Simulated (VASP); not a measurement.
# InAu3 (P-6m2) in VASP: notebook, part 2 of 2

VASP 6.6.1.

### 3 Single point, PBEsol (18.81 Å³/atom)

This run uses another cell than the first one, of 18.81 Å³/atom.

INCAR reads:

```
SYSTEM = InAu3
  PREC = Accurate
  ENCUT = 520
  EDIFF = 1E-6
  ISMEAR = -1
  SIGMA = 0.05
  LREAL = .False.
  LASPH = .True.
  NELM = 80
  ALGO = Fast
  ISIF = 2
  LWAVE = .False.
  LCHARG = .True.
  GGA = PS
  LELF = .True.
  LVHAR = .True.
  NBANDS = 31
```

KPOINTS reads:

```
Automatic mesh
0
Gamma
  10 10 3
  0 0 0
```

POSCAR reads:

```
InAu3
1.0
    3.1178738907      0.0000000000      0.0000000000
   -1.5589369454      2.7001579951      0.0000000000
    0.0000000000      0.0000000000      8.9351603317
Au In
3 1
Direct
    0.3333333333      0.6666666667      0.7516050000
    0.3333333333      0.6666666667      0.2483950000
    0.6666666667      0.3333333333      0.5000000000
    0.6666666667      0.3333333333      0.0000000000
```

Potentials or basis: VASP PAW PBE potentials, release 64 (Au, In_d).

On the command line:

```sh
$ cat potpaw_PBE.64/Au/POTCAR potpaw_PBE.64/In_d/POTCAR > POTCAR
$ mpirun -np 1 vasp_std > vasp.out
```

OUTCAR:

```text
SYSTEM = InAu3
   PREC = Accurate
   ENCUT = 520
   EDIFF = 1E-6
   ISMEAR = -1
   LREAL = .False.
   LASPH = .True.
   NELM = 80
   ISIF = 2
   GGA = PS

 ion  position               nearest neighbor table
   1  0.333  0.667  0.752-   4 2.86   4 2.86   4 2.86   3 2.88   3 2.88   3 2.88
   2  0.333  0.667  0.248-   4 2.86   4 2.86   4 2.86   3 2.88   3 2.88   3 2.88
   3  0.667  0.333  0.500-   1 2.88   2 2.88   1 2.88   2 2.88   1 2.88   2 2.88
   4  0.667  0.333  0.000-   1 2.86   2 2.86   1 2.86   2 2.86   1 2.86   2 2.86

  LATTYP: Found a hexagonal cell.
 ALAT       =     3.1178738907
 C/A-ratio  =     2.8657863162

  Lattice vectors:

 A1 = (   3.1178738907,   0.0000000000,   0.0000000000)
 A2 = (  -1.5589369454,   2.7001579951,   0.0000000000)
 A3 = (   0.0000000000,   0.0000000000,   8.9351603317)

Analysis of symmetry for initial positions (statically):
=====================================================================
 Subroutine PRICEL returns:
 Original cell was already a primitive cell.

 Routine SETGRP: Setting up the symmetry group for a
 hexagonal supercell.

 Subroutine GETGRP returns: Found 12 space group operations
 (whereof 12 operations were pure point group operations)
 out of a pool of 24 trial point group operations.

The static configuration has the point symmetry D_3h.

Analysis of symmetry for dynamics (positions and initial velocities):
=====================================================================
 Subroutine PRICEL returns:
 Original cell was already a primitive cell.

 Routine SETGRP: Setting up the symmetry group for a
 hexagonal supercell.

 Subroutine GETGRP returns: Found 12 space group operations
 (whereof 12 operations were pure point group operations)
 out of a pool of 24 trial point group operations.

The dynamic configuration has the point symmetry D_3h.

 Subroutine INISYM returns: Found 12 space group operations
 (whereof 12 operations are pure point group operations),
 and found     1 'primitive' translations

----------------------------------------------------------------------------------------

                                     Primitive cell

  volume of cell :      75.2229

  direct lattice vectors                    reciprocal lattice vectors
     3.117873891  0.000000000  0.000000000     0.320731381  0.185174349  0.000000000
    -1.558936945  2.700157995  0.000000000     0.000000000  0.370348699  0.000000000
     0.000000000  0.000000000  8.935160332     0.000000000  0.000000000  0.111917410

  length of vectors
     3.117873891  3.117873891  8.935160332     0.370348699  0.370348699  0.111917410

  position of ions in fractional coordinates (direct lattice)
     0.333333333  0.666666667  0.751605000
     0.333333333  0.666666667  0.248395000
     0.666666667  0.333333333  0.500000000
     0.666666667  0.333333333  0.000000000

  ion indices of the primitive-cell ions
   primitive index   ion index
                 1           1
                 2           2
                 3           3
                 4           4

----------------------------------------------------------------------------------------

 KPOINTS: Automatic mesh

Automatic generation of k-mesh.
 Grid dimensions read from file:
 generate k-points for:   10   10    3

 Generating k-lattice:

  Cartesian coordinates                     Fractional coordinates (reciprocal lattice)
     0.032073138  0.018517435  0.000000000     0.100000000  0.000000000  0.000000000
     0.000000000  0.037034870  0.000000000     0.000000000  0.100000000  0.000000000
     0.000000000  0.000000000  0.037305803     0.000000000  0.000000000  0.333333333

  Length of vectors
     0.037034870  0.037034870  0.037305803

  Shift w.r.t. Gamma in fractional coordinates (k-lattice)
     0.000000000  0.000000000  0.000000000

 Subroutine IBZKPT returns following result:
 ===========================================

 Found     28 irreducible k-points:

 Following reciprocal coordinates:
            Coordinates               Weight
  0.000000  0.000000  0.000000      1.000000
  0.100000 -0.000000  0.000000      6.000000
  0.200000 -0.000000  0.000000      6.000000
  0.300000 -0.000000  0.000000      6.000000
  0.400000 -0.000000  0.000000      6.000000
  0.500000 -0.000000  0.000000      3.000000
[... 16 lines left out ...]
  0.300000  0.100000  0.333333     24.000000
  0.400000  0.100000  0.333333     24.000000
 [... further k-points ...]
   k-points           NKPTS =     28   k-points in BZ     NKDIM =     28   number of bands    NBANDS=     31
   number of dos      NEDOS =    301   number of ions     NIONS =      4
   total plane-waves  NPLWV =  40320
   dimension x,y,z NGX =    24 NGY =   24 NGZ =   70
   dimension x,y,z NGXF=    48 NGYF=   48 NGZF=  140
   ions per type =               3   1
   NGX,Y,Z   is equivalent  to a cutoff of  12.80, 12.80, 13.02 a.u.
   NGXF,Y,Z  is equivalent  to a cutoff of  25.59, 25.59, 26.05 a.u.
 SYSTEM =  InAu3
   PREC   = accura    normal or accurate (medium, high low for compatibility)
   ISTART =      0    job   : 0-new  1-cont  2-samecut
   ICHARG =      2    charge: 1-file 2-atom 10-const
   ISPIN  =      1    spin polarized calculation?
   LNONCOLLINEAR =      F non collinear calculations
   LSORBIT =      F    spin-orbit coupling
   LASPH  =      T    aspherical Exc in radial PAW
   ENCUT  =  520.0 eV  38.22 Ry    6.18 a.u.   5.80  5.80 16.61*2*pi/ulx,y,z
   NELM   =     80;   NELMIN=  2; NELMDL= -5     # of ELM steps
   EDIFF  = 0.1E-05   stopping-criterion for ELM
   LREAL  =      F    real-space projection
   EDIFFG = 0.1E-04   stopping-criterion for IOM
   NSW    =      0    number of steps for IOM
   IBRION =     -1    ionic relax: 0-MD 1-quasi-New 2-CG
   NFREE  =      0    steps in history (QN), initial steepest desc. (CG)
   ISIF   =      2    stress and relaxation
   ISYM   =      2    0-nonsym 1-usesym 2-fastsym
   POTIM  = 0.5000    time-step for ionic-motion
   TEBEG  =    0.0;   TEEND  =   0.0 temperature during run
   PSTRESS=    0.0 pullay stress
   NELECT =      46.0000    total number of electrons
   NUPDOWN=      -1.0000    fix difference up-down
   EMIN   =  10.00;   EMAX   =-10.00  energy-range for DOS
   EFERMI =   0.00;   METHOD = LEGACY
   ISMEAR =    -1;   SIGMA  =   0.05  broadening in eV -4-tet -1-fermi 0-gaus
   EFERMI_NEDOS =   21; number of points for ismear=-14 and -15
   IALGO  =     68    algorithm
   IMIX   =      4    mixing-type and parameters
     AMIX     =   0.40;   BMIX     =  1.00
     AMIX_MAG =   1.60;   BMIX_MAG =  1.00
  volume/ion in A,a.u.               =      18.81       126.91
  Fermi-wavevector in a.u.,A,eV,Ry     =   1.389560  2.625888 26.271190  1.930878
  Thomas-Fermi vector in A             =   2.513579
   LORBIT       =      0    0 simple, 1 ext, 2 COOP (PROOUT), +10 PAW based schemes
   GGA     = PS    functional components
   LHFCALC =     F    Hartree Fock is set to
   AEXX    =    0.0000 exact exchange contribution
   IVDW    =     0    specifies the selected vdW correction
   LEPSILON=     F    determine dielectric tensor
   LRPA    =     F    only Hartree local field effects (RPA)
 non-spin polarized calculation
 RMM-DIIS sequential band-by-band and
  energy-cutoff  :      520.00
  volume of cell :       75.22
 maximum number of plane-waves:      2043
 NGX is ok and might be reduce to    24
   NGX = 11   NGY = 11   NGZ = 33

 number of electron      46.0000002 magnetization

 Free energy of the ion-electron system (eV)
  ---------------------------------------------------
  ext. energy  EPLUGINS =         0.00000000
  ---------------------------------------------------
  free energy    TOTEN  =       -14.74531036 eV

  energy without entropy =      -14.73911825  energy(sigma->0) =      -14.74221430

 E-fermi :   9.0342     XC(G=0): -12.2421

 val. band max:        8.9976966745   @ k =   0.5000  -0.0000   0.0000
 cond. band min:       9.0597327815   @ k =   0.5000  -0.0000   0.3333
 fundamental gap:      0.0620361069
 Fermi energy:         9.0341934611

 k-point     1 :       0.0000    0.0000    0.0000
  band No.  band energies     occupation
      1      -6.1768      2.00000
      2      -6.1274      2.00000
      3      -6.1274      2.00000
      4      -5.7752      2.00000
      5      -5.7752      2.00000
      6      -1.5847      2.00000
[... 805 lines left out ...]
     30      16.4517      0.00000
     31      18.1346      0.00000

 [... further k-points ...]

------------------------ aborting loop because EDIFF is reached ----------------------------------------

  FORCE on cell =-STRESS in cart. coord.  units (eV):
  Direction    XX          YY          ZZ          XY          YZ          ZX
  --------------------------------------------------------------------------------------
  -------------------------------------------------------------------------------------
  Total       -1.4798144     -1.4798144     -1.5708620      0.0000000      0.0000000      0.0000000
  in kB      -31.5186601    -31.5186600    -33.4578888      0.0000000      0.0000000      0.0000000
  external PRESSURE =     -32.1650696 kB  Pullay stress =       0.0000000 kB

 VOLUME and BASIS-vectors are now :
 -----------------------------------------------------------------------------
  energy-cutoff  :      520.00
  volume of cell :       75.22
      direct lattice vectors                 reciprocal lattice vectors
     3.117873891  0.000000000  0.000000000     0.320731381  0.185174349  0.000000000
    -1.558936945  2.700157995  0.000000000     0.000000000  0.370348699  0.000000000
     0.000000000  0.000000000  8.935160332     0.000000000  0.000000000  0.111917410

 POSITION                                       TOTAL-FORCE (eV/Angst)
 -----------------------------------------------------------------------------------
     -0.00000      1.80011      6.71571         0.000000      0.000000     -0.187834
     -0.00000      1.80011      2.21945         0.000000     -0.000000      0.187834
      1.55894      0.90005      4.46758        -0.000000     -0.000000      0.000000
      1.55894      0.90005      0.00000         0.000000     -0.000000      0.000000
 -----------------------------------------------------------------------------------
    total drift:                                0.000000     -0.000000      0.000000

  FREE ENERGIE OF THE ION-ELECTRON SYSTEM (eV)
  ---------------------------------------------------
  free  energy   TOTEN  =       -14.7453103575 eV

  energy  without entropy=      -14.7391182496  energy(sigma->0) =      -14.74221430
```

stdout:

```text
POSCAR found type information on POSCAR AuIn
 POSCAR found :  2 types and       4 ions
 scaLAPACK will be used
 -----------------------------------------------------------------------------
|                                                                             |
|                                                                             |
|     You enforced a specific xc type in the INCAR file but a different       |
|     I HOPE YOU KNOW WHAT YOU ARE DOING!                                     |
|                                                                             |
 -----------------------------------------------------------------------------

 LDA part: xc-table for (Slater+PW92), standard interpolation
 POSCAR, INCAR and KPOINTS ok, starting setup
 FFT: planning ... GRIDC
 FFT: planning ... GRID_SOFT
 FFT: planning ... GRID
 WAVECAR not read
 entering main loop
```

It took 1.7 min on 1 thread of Intel Xeon 8259CL, shared host; peak memory 0.22 GiB.

Results:

```
Free energy            : -14.7453 eV
Pressure               : -3.2 GPa
Largest force          : 0.188 eV/Å
Band gap on the k mesh : zero (bands 23 and 24 overlap by 3.29 eV)
```

Forces on the atoms (eV/Å):
```
Au   0.000  0.000 -0.188
Au   0.000  0.000  0.188
Au   0.000  0.000  0.000
In   0.000  0.000  0.000
```

Stress tensor (GPa, compression positive):
```
-3.15  0.00  0.00
 0.00 -3.15  0.00
 0.00  0.00 -3.35
```

Levels at points of the mesh, in eV from the Fermi level:
```tsv
k point	band 20	band 21	band 22	band 23	band 24	band 25	band 26	band 27
(0.00, 0.00, 0.00)	-3.16	-3.16	-2.50	-2.50	-1.01	2.28	11.06	11.11
(0.50, 0.00, 0.00)	-2.39	-2.18	-1.52	-0.66	-0.04	1.35	1.66	5.47
```

Caveat: the cell stands under tension; the PAW data sets were made with another functional, which shifts forces and pressure a little; spin-orbit coupling is left out, which moves the levels of the heavy elements.

### 4 Single point, PBEsol (19.20 Å³/atom)

This run uses another cell than the first one, of 19.20 Å³/atom.

INCAR reads:

```
SYSTEM = InAu3
PREC = Accurate
ENCUT = 520
EDIFF = 1E-6
ISMEAR = -1
SIGMA = 0.05
LREAL = .FALSE.
LASPH = .TRUE.
NELM = 60
ALGO = Fast
ISIF = 2
LWAVE = .FALSE.
LCHARG = .FALSE.
GGA = PS
NBANDS = 31
```

KPOINTS reads:

```
regular mesh
0
G
  10 10 3
  0 0 0
```

POSCAR reads:

```
InAu3
1.0
    3.1393771488      0.0000000000      0.0000000000
   -1.5696885744      2.7187803629      0.0000000000
    0.0000000000      0.0000000000      8.9967840744
Au In
3 1
Direct
    0.3333333333      0.6666666667      0.7516050000
    0.3333333333      0.6666666667      0.2483950000
    0.6666666667      0.3333333333      0.5000000000
    0.6666666667      0.3333333333      0.0000000000
```

On the command line:

```sh
$ cat potpaw_PBE.64/Au/POTCAR potpaw_PBE.64/In_d/POTCAR > POTCAR
$ mpirun -np 1 vasp_std > vasp.out
```

It took 2.1 min on 1 thread of Intel Xeon 8259CL, shared host; peak memory 0.23 GiB.

Results (log left out):

| Item | Value |
| --- | --- |
| Free energy | -14.7032 eV |
| Pressure | -5.6 GPa |
| Largest force | 0.200 eV/Å |
| Band gap on the k mesh | zero (bands 23 and 24 overlap by 3.22 eV) |

Forces on the atoms (eV/Å):
```
Au   0.000  0.000 -0.200
Au   0.000  0.000  0.200
Au   0.000  0.000  0.000
In   0.000  0.000  0.000
```

Stress tensor (GPa, compression positive):
```
-5.26  0.00  0.00
 0.00 -5.26  0.00
 0.00  0.00 -6.14
```

Levels at points of the mesh, in eV from the Fermi level:
```csv
k point,band 19,band 20,band 21,band 22,band 23,band 24,band 25,band 26,band 27,band 28
"(0.00, 0.00, 0.00)",-3.83,-3.09,-3.09,-2.46,-2.46,-0.92,2.21,10.94,10.94,10.98
"(0.50, 0.00, 0.00)",-2.38,-2.34,-2.15,-1.50,-0.60,-0.02,1.31,1.61,5.44,5.74
```

Caveat: the cell stands under tension; the PAW data sets were made with another functional, which shifts forces and pressure a little; spin-orbit coupling is left out, which moves the levels of the heavy elements.

### 5 Single point, PBEsol

This run uses another cell than the first one, of 19.59 Å³/atom.

INCAR reads:

```
ALGO     = Normal         # electronic algorithm
EDIFF    = 1E-6           # SCF threshold, eV
ENCUT    = 520            # plane-wave cutoff, eV
GGA      = PS             # functional
ISIF     = 2              # what is computed and relaxed
ISMEAR   = -1             # smearing method
LASPH    = True           # aspherical terms in the spheres
LCHARG   = False          # write CHGCAR
LREAL    = False          # projectors in reciprocal space
LWAVE    = False          # write WAVECAR
NBANDS   = 31             # bands
NELM     = 80             # most SCF steps
PREC     = Accurate       # precision mode
SIGMA    = 0.05           # smearing width, eV
```

KPOINTS reads:

```
k-points
0
Gamma
  10 10 3
```

POSCAR reads:

```
InAu3
1.0
    3.1605898000      0.0000000000      0.0000000000
   -1.5802949000      2.7371510577      0.0000000000
    0.0000000000      0.0000000000      9.0575750000
Au In
3 1
Direct
    0.3333333333      0.6666666667      0.7516050000
    0.3333333333      0.6666666667      0.2483950000
    0.6666666667      0.3333333333      0.5000000000
    0.6666666667      0.3333333333      0.0000000000
```

On the command line:

```sh
$ cat potpaw_PBE.64/Au/POTCAR potpaw_PBE.64/In_d/POTCAR > POTCAR
$ mpirun -np 1 vasp_std > vasp.out
```

Wall time 92 s (1 thread of Intel Xeon 8259CL, shared host); peak memory 0.22 GiB.

It converged, with:

- Free energy: -14.6412 eV
- Pressure: -7.4 GPa
- Largest force: 0.205 eV/Å
- Band gap on the k mesh: zero (bands 23 and 24 overlap by 3.14 eV)

Forces in eV/Å, atoms in the order of the input:
```
Au   0.000  0.000 -0.205
Au   0.000  0.000  0.205
Au   0.000  0.000  0.000
In   0.000  0.000  0.000
```

Stress tensor (GPa, compression positive):
```
-6.88  0.00  0.00
 0.00 -6.88  0.00
 0.00  0.00 -8.42
```

Levels at points of the mesh, in eV from the Fermi level:
```csv
k point,band 19,band 20,band 21,band 22,band 23,band 24,band 25,band 26,band 27,band 28
"(0.00, 0.00, 0.00)",-3.75,-3.04,-3.04,-2.42,-2.42,-0.84,2.14,10.78,10.78,10.89
"(0.50, 0.00, 0.00)",-2.35,-2.29,-2.12,-1.49,-0.54,-0.01,1.28,1.56,5.41,5.70
```

Caveat: the cell stands under tension; the PAW data sets were made with another functional, which shifts forces and pressure a little; spin-orbit coupling is left out, which moves the levels of the heavy elements.

### 6 The runs side by side

| cell | gap on the mesh (eV) | pressure (GPa) | largest force (eV/Å) |
| --- | --- | --- | --- |
| a = 3.096, b = 3.096, c = 8.873 Å, angles 90.0, 90.0, 120.0°, 4 atoms | none | -0.7 | 0.18 |
| a = 3.118, b = 3.118, c = 8.935 Å, angles 90.0, 90.0, 120.0°, 4 atoms | none | -3.2 | 0.19 |
| a = 3.139, b = 3.139, c = 8.997 Å, angles 90.0, 90.0, 120.0°, 4 atoms | none | -5.6 | 0.20 |
| a = 3.161, b = 3.161, c = 9.058 Å, angles 90.0, 90.0, 120.0°, 4 atoms | none | -7.4 | 0.20 |

Alike in all rows: task single point; level PBEsol; potentials or basis VASP PAW PBE potentials, release 64 (Au, In_d); no spin polarisation; k mesh 10 × 10 × 3; cutoff (eV) 520; smearing fermi-dirac 0.05 eV.

Caveats: the PAW data sets were made with another functional, which shifts forces and pressure a little; spin-orbit coupling is left out, which moves the levels of the heavy elements; the cell stands under tension (at least some runs).

Absolute energies hang on the potentials; compare differences alone.
